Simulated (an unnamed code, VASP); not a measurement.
# LiBr in two plane-wave programs, part 2 of 2

Wanted: the spread between two codes on one cell, functional and k mesh.

VASP 6.6.1 and the unnamed code.

So far: Set-up; VASP: elastic constants, LDA.

## (3) the unnamed code: elastic constants, LDA

Level of this step: the unnamed code beside VASP: Kohn-Sham DFT, plane waves, LDA (unnamed code).

The unnamed code runs on its default PAW (the set named soft_2) files.

The same cell, functional (in two slightly different forms), mesh and smearing now go to the unnamed code, which takes its cutoff from its data sets.

input.yaml reads:

```yaml
crystal:
  lattice:
    - [0.0, 2.6544075579, 2.6544075579]
    - [2.6544075579, 0.0, 2.6544075579]
    - [2.6544075579, 2.6544075579, 0.0]
  atoms:
    - { symbol: Br, position: [0.5, 0.5, 0.5] }
    - { symbol: Li, position: [0.0, 0.0, 0.0] }
hamiltonian:
  xc: lda
  pseudopotentials: { kind: paw }
kpoints:
  mp_grid: { grid: [8, 8, 8] }
scf:
  occupations: { method: gaussian, width: 0.03 }
elastic:
  mode: relaxed_ion
  stencil: two_point
output:
  forces: true
  stress: true
```

Run with:

```console
$ dft run input.yaml --threads 4 --pin off --max-ram 9216MiB --backend cpu --events-out ev --progress --plain --runs-dir out
```

Numbers of over 12 decimals in the logs are rounded to 6 here.

The log of the run:

```text
Engine: dft, aarch64-unknown-linux-gnu
Pseudopotentials: kind: paw
Pseudopotential: Br, paw, valence charge 7, recommended cutoff 420 eV (normal), Br.paw
Pseudopotential: Li, paw, valence charge 3, recommended cutoff 420 eV (normal), Li.paw
Functional definition: SPW92
  exchange = slater_x
  correlation = pw_c
Crystal: 2 atoms, lattice volume = 37.405 Å³
Basis set: ecut = 420 eV, 725 PW (Γ)
Bands: 9, of which v1, the nominal top of the filled ones, is band 5 counted from 1 (4 counted from 0)
Symmetry: 48 space group operations
Space group: Fm-3m (ITA 225), of the structure as read, at distance tolerance 3.3e-5 Å
k-points: 29 of 512
Non-local potential: Br, projectors of the file, l = 0: 2, l = 1: 2, l = 2: 2
Non-local potential: Li, projectors of the file, l = 0: 3, l = 1: 2, l = 2: 1
PAW form: soft (Blöchl's): semilocal exchange-correlation on the pseudo side does not see the compensation charge
PAW frozen core: Br, regenerated for the run's functional, and the local potential with it (the file was generated under x = pbe(κ = 0.804, μ = 0.219515), c = pbe(β = 0.066725))
PAW one-centre angular grid: Br, 110 points (default); XC on 64 Gauss nodes
PAW one-centre angular grid: Li, 110 points (default); XC on 64 Gauss nodes
Initial density: superposition of atomic densities (neutral atoms: chi_scale 0, normalization atom), corrected by the library's trained network
Initial wavefunctions: pseudopotential atomic-orbital guess
Functional: x = slater, c = lda
SCF iter   1: F=—  HF=-2898.681532 eV  |F-HF|=—  |Δ(HF+E_count)|=         —  Δρ=5.13e-3  dr2=4.25e-3  ethr=1.77e-3  ⟨swp⟩=5.0  Hψ=1911  notcnv=0
preconditioner: auto → none  [insulator: Δε(μ)=5.156 eV  Ē_g=13.289 eV  σ=0.030 eV  W_gap=1.00  n_scr=8 (ndim 8)  ℏωp=17.2 eV  f_vac=0.000  D(μ)=0.00/eV (n_scr^D=0)  ε∞_Penn≈2.7]
SCF iter   2: F=—  HF=-2898.677374 eV  |F-HF|=—  |Δ(HF+E_count)|=   4.16e-3  Δρ=2.32e-3  dr2=9.31e-4  ethr=4.25e-5  ⟨swp⟩=2.0  Hψ=728  notcnv=0
SCF iter   3: F=—  HF=-2898.676555 eV  |F-HF|=—  |Δ(HF+E_count)|=   8.19e-4  Δρ=1.59e-4  dr2=4.63e-6  ethr=9.31e-6  ⟨swp⟩=2.0  Hψ=480  notcnv=0
SCF iter   4: F=—  HF=-2898.676556 eV  |F-HF|=—  |Δ(HF+E_count)|=   4.68e-7  Δρ=2.42e-5  dr2=3.83e-7  ethr=4.63e-8  ⟨swp⟩=2.5  Hψ=381  notcnv=0
SCF iter   5: F=—  HF=-2898.676555 eV  |F-HF|=—  |Δ(HF+E_count)|=   4.45e-7  Δρ=5.78e-6  dr2=3.60e-9  ethr=3.83e-9  ⟨swp⟩=2.0  Hψ=369  notcnv=0
SCF iter   6: F=—  HF=-2898.676555 eV  |F-HF|=—  |Δ(HF+E_count)|=  5.86e-10  Δρ=1.20e-6  dr2=1.51e-10  ethr=3.60e-11  ⟨swp⟩=1.9  Hψ=314  notcnv=0
SCF iter   7: F=-2898.676555 eV  HF=-2898.676555 eV  |F-HF|=1.36e-12  |Δ(HF+E_count)|=  7.73e-12  Δρ=2.18e-8  dr2=9.77e-14  ethr=1.00e-12  ⟨swp⟩=5.0  Hψ=1248  notcnv=0
SCF 1 converged in 7 iterations: F = -2898.676555 eV  dr2 = 9.77e-14
  greatest PAW one-centre occupation: 1.000 electrons in one spin orbital (limit 2), on the Li atom at site 1 (counted from 0), in its partial waves of l = 0
Crystal: 2 atoms, lattice volume = 37.330 Å³
Symmetry: 16 space group operations
k-points: 59 of 512
Initial density: handed on by an earlier stage of this run
Initial wavefunctions: those handed on with the density
iter 1 solved again at ethr=1.94e-8 eV; its pass at ethr=3.10e-3 eV (dr2=1.94e-6 eV) is discarded
SCF iter   1: F=—  HF=-2898.676517 eV  |F-HF|=—  |Δ(HF+E_count)|=         —  Δρ=8.54e-5  dr2=3.41e-6  ethr=1.94e-8  ⟨swp⟩=3.0  Hψ=4766  notcnv=0
preconditioner: auto → none  [insulator: Δε(μ)=5.161 eV  Ē_g=13.299 eV  σ=0.030 eV  W_gap=1.00  n_scr=8 (ndim 8)  ℏωp=17.2 eV  f_vac=0.000  D(μ)=0.00/eV (n_scr^D=0)  ε∞_Penn≈2.7]
SCF iter   2: F=—  HF=-2898.676515 eV  |F-HF|=—  |Δ(HF+E_count)|=   1.55e-6  Δρ=3.72e-5  dr2=6.05e-7  ethr=1.94e-8  ⟨swp⟩=2.0  Hψ=767  notcnv=0
[...]
SCF 2 converged in 6 iterations: F = -2898.676514 eV  dr2 = 3.84e-14
Crystal: 2 atoms, lattice volume = 37.480 Å³
[...]
preconditioner: auto → none  [insulator: Δε(μ)=5.139 eV  Ē_g=13.279 eV  σ=0.030 eV  W_gap=1.00  n_scr=8 (ndim 8)  ℏωp=17.2 eV  f_vac=0.000  D(μ)=0.00/eV (n_scr^D=0)  ε∞_Penn≈2.7]
[...]
SCF 3 converged in 5 iterations: F = -2898.676534 eV  dr2 = 3.36e-15
Symmetry: 8 space group operations
k-points: 95 of 512
[...]
preconditioner: auto → none  [insulator: Δε(μ)=5.147 eV  Ē_g=13.289 eV  σ=0.030 eV  W_gap=1.00  n_scr=8 (ndim 8)  ℏωp=17.2 eV  f_vac=0.000  D(μ)=0.00/eV (n_scr^D=0)  ε∞_Penn≈2.7]
SCF iter   2: F=—  HF=-2898.676541 eV  |F-HF|=—  |Δ(HF+E_count)|=   1.83e-7  Δρ=1.84e-5  dr2=2.89e-8  ethr=1.37e-9  ⟨swp⟩=1.6  Hψ=1008  notcnv=0
SCF iter   3: F=—  HF=-2898.676541 eV  |F-HF|=—  |Δ(HF+E_count)|=   6.83e-8  Δρ=1.21e-6  dr2=1.87e-10  ethr=2.89e-10  ⟨swp⟩=2.3  Hψ=1353  notcnv=0
SCF iter   4: F=—  HF=-2898.676541 eV  |F-HF|=—  |Δ(HF+E_count)|=  2.29e-10  Δρ=9.87e-8  dr2=3.01e-12  ethr=1.87e-12  ⟨swp⟩=2.2  Hψ=1261  notcnv=0
SCF iter   5: F=—  HF=-2898.676541 eV  |F-HF|=—  |Δ(HF+E_count)|=  1.36e-12  Δρ=1.64e-8  dr2=1.32e-13  ethr=1.00e-12  ⟨swp⟩=5.5  Hψ=3060  notcnv=0
SCF iter   6: F=-2898.676541 eV  HF=-2898.676541 eV  |F-HF|=4.55e-13  |Δ(HF+E_count)|=  4.55e-13  Δρ=4.27e-9  dr2=9.76e-16  ethr=1.00e-12  ⟨swp⟩=4.7  Hψ=2533  notcnv=0
SCF 4 converged in 6 iterations: F = -2898.676541 eV  dr2 = 9.76e-16
iter 1 solved again at ethr=3.48e-11 eV; its pass at ethr=3.10e-3 eV (dr2=3.48e-9 eV) is discarded
SCF iter   1: F=—  HF=-2898.676541 eV  |F-HF|=—  |Δ(HF+E_count)|=         —  Δρ=2.11e-5  dr2=3.50e-9  ethr=3.48e-11  ⟨swp⟩=2.1  Hψ=7141  notcnv=0
preconditioner: auto → none  [insulator: Δε(μ)=5.146 eV  Ē_g=13.289 eV  σ=0.030 eV  W_gap=1.00  n_scr=8 (ndim 8)  ℏωp=17.2 eV  f_vac=0.000  D(μ)=0.00/eV (n_scr^D=0)  ε∞_Penn≈2.7]
SCF iter   2: F=—  HF=-2898.676541 eV  |F-HF|=—  |Δ(HF+E_count)|=   1.43e-7  Δρ=1.06e-5  dr2=8.74e-10  ethr=3.48e-11  ⟨swp⟩=1.0  Hψ=855  notcnv=0
SCF iter   3: F=—  HF=-2898.676542 eV  |F-HF|=—  |Δ(HF+E_count)|=   4.78e-8  Δρ=7.72e-8  dr2=3.01e-12  ethr=8.74e-12  ⟨swp⟩=1.0  Hψ=857  notcnv=0
SCF iter   4: F=-2898.676542 eV  HF=-2898.676542 eV  |F-HF|=1.36e-12  |Δ(HF+E_count)|=  3.64e-12  Δρ=7.48e-9  dr2=6.76e-15  ethr=1.00e-12  ⟨swp⟩=5.5  Hψ=3015  notcnv=0
SCF 5 converged in 4 iterations: F = -2898.676542 eV  dr2 = 6.76e-15
SCF converged after 7 iterations
Free energy (F): -2898.676555 eV
Harris-Foulkes:  -2898.676555 eV  (|F-HF|=1.36e-12)
Internal energy: -2898.676555 eV  (E = F + TS)
E sigma→0 (E₀):  -2898.676555 eV
Fermi energy:    5.356179 eV
--- Per-component energies (eV) ---
  E_band       = -94.653409
  E_kinetic    = 157.240962
  E_local      = -293.184329  (includes V_loc(G=0)·N_el)
  E_nonlocal   = 38.987863
  E_hartree    = 73.128338
  E_xc         = -273.162537
  E_vxc        = -120.353813  (∫ρ·V_xc dr)
  E_paw        = -2179.177872  (= ΣΔE_a)
  E_vpaw       = -23.600764  (= ΣTr[D̂ρ^β])
  E_aug_tail   = -0.000004  (compensation charges beyond the density's cutoff)
  E_ewald      = -422.715489
  E_core_change = 0.206511  (= ΣΔE_core)
  E_smearing   = -0.000000  (= −TS)
  E_closure    = -0.000000  (closes the sum)
  Σ components = -2898.676555   (vs F -2898.676555, Δ=0.00e0)
--- Forces (eV/Å), atoms counted from 1 ---
  atom   1  Br     0.00000000    -0.00000000    -0.00000000
  atom   2  Li    -0.00000000     0.00000000     0.00000000
  max |Σ_I F_I| component: 1.21e-29 eV/Å
--- Stress (GPa, compression-positive) ---
        0.024122       0.000000       0.000000
        0.000000       0.024122      -0.000000
        0.000000       0.000000       0.024122
  P = ⅓ Tr σ = 0.0241 GPa (0.241 kbar)
--- Band table (eV; the first three rows and the last of 29) ---
  k-point 0: bands = ["-40.4078", "-11.1124", "2.7792", "2.7792", "2.7792", "7.9329", "13.2418", "13.2418", "13.2418"]
  k-point 1: bands = ["-40.4075", "-11.0320", "2.0809", "2.7275", "2.7275", "8.4783", "12.5029", "13.0874", "13.0874"]
  k-point 2: bands = ["-40.4067", "-10.8261", "0.7939", "2.6113", "2.6113", "8.7721", "11.8795", "11.8795", "12.7962"]
  k-point 28: bands = ["-40.4049", "-10.2460", "0.1676", "0.1676", "1.4072", "11.0283", "11.3028", "12.3572", "12.3572"]
--- Elastic constants: 2 strain directions × 2 members + reference (group order 48) ---
  dense FFT box of the reference and of every strained cell: 27×27×27
  strains applied: 11, 23; error gains: componentwise 1.00 (the most a stress slope's error grows in a printed constant), spectral 1.73 (1 for all six strains in a standard setting)
  C = ∂σ_k/∂η_j (tension-positive GPa; Voigt order 11 22 33 23 13 12):
        62.250     18.989     18.989     -0.000     -0.000     -0.000
        18.989     62.250     18.989     -0.000     -0.000      0.000
        18.989     18.989     62.250     -0.000      0.000      0.000
        -0.000      0.000      0.000     22.118     -0.000     -0.000
        -0.000      0.000      0.000      0.000     22.118      0.000
        -0.000      0.000     -0.000     -0.000     -0.000     22.118
  reference stress σ⁰ (GPa):     -0.024     -0.024     -0.024     -0.000     -0.000     -0.000
  C* (energy form; C + prestress term) asymmetry max|C*_kj − C*_jk| = 7.105e-15 GPa — a small one proves nothing (zero by symmetry where the batch's group is 432, −43m or m−3m); a large one is finite-difference/SCF noise where every solve meets its electron count
  moduli (Voigt/Reuss/Hill, GPa): K = 33.41/33.41/33.41   G = 21.92/21.92/21.92   E = 53.96   ν = 0.231
  mechanically stable: yes (min eigenvalue of sym C = 22.12 GPa)
  strain η (Voigt 11):  stress-route row diagonal C_11 = 62.25 GPa, energy-path curvature d²(F+E_count+ΔE)/dδ²/Ω₀ = 62.27 GPa
         δ    σ_11 (GPa)             F (eV)   n_scf  n_hpsi   n_pw
    -2.000e-3      -0.1502       -2898.6765143       6   10512    743   relax 0 steps, max|allowed force component| 3.20e-31 eV/Å
     2.000e-3       0.0988       -2898.6765343       5    8974    745   relax 0 steps, max|allowed force component| 5.05e-31 eV/Å
  strain η (Voigt 23):  stress-route row diagonal C_44 = 22.12 GPa, energy-path curvature d²(F+E_count+ΔE)/dδ²/Ω₀ = 22.15 GPa
         δ    σ_23 (GPa)             F (eV)   n_scf  n_hpsi   n_pw
    -2.000e-3      -0.0443       -2898.6765415       6   18132    745   relax 0 steps, max|allowed force component| 1.68e-30 eV/Å
     2.000e-3       0.0442       -2898.6765415       4   13220    745   relax 0 steps, max|allowed force component| 9.86e-32 eV/Å
```

Elapsed: 2.4 s, on 4 threads of Arm Neoverse V1, shared host; peak memory 0.33 GiB; 8 s of CPU time.

The run ends at a pressure of 0.02 GPa.

## (4) Side by side

Known differences besides the PAW data sets themselves: the two LDA forms differ slightly; the cutoff is 420 eV in the unnamed code and 1000 eV in VASP; the unnamed code makes its cores anew for this functional, VASP keeps those of its LDA data sets. Total energies have different zeros and are not compared.

The two programs side by side:

| quantity | unnamed code | VASP | difference |
| --- | --- | --- | --- |
| C11 (GPa) | 62.2 | 62.6 | -0.53 % |
| C22 (GPa) | 62.2 | 62.6 | -0.53 % |
| C33 (GPa) | 62.2 | 62.6 | -0.53 % |
| C12 (GPa) | 19.0 | 18.9 | +0.21 % |
| C13 (GPa) | 19.0 | 18.9 | +0.21 % |
| C23 (GPa) | 19.0 | 18.9 | +0.21 % |
| C44 (GPa) | 22.1 | 22.2 | -0.49 % |
| C55 (GPa) | 22.1 | 22.2 | -0.49 % |
| C66 (GPa) | 22.1 | 22.2 | -0.49 % |

## (5) Results

```yaml
difference_in_c11_elastic_constants_lda: -0.53 %
```

In words: The difference in C11 is -0.53 % (elastic constants, LDA), within the 5 % picked in this series as the mark of a large difference. How closely two codes agree says nothing of how well the functional describes the real material.

[Lines on the potential files, build, host, timing and source positions are cut from VASP's logs without a mark.]

[Logs are printed without paths, hosts, clocks, repeated set-up lines and the standing remarks that a program may print on its own settings, such as how far it seeks lower states.]

[Hosts, paths, dates, database ids (printed as entryN), source tags and the programs' standing remarks are cut or masked in the printed files.]
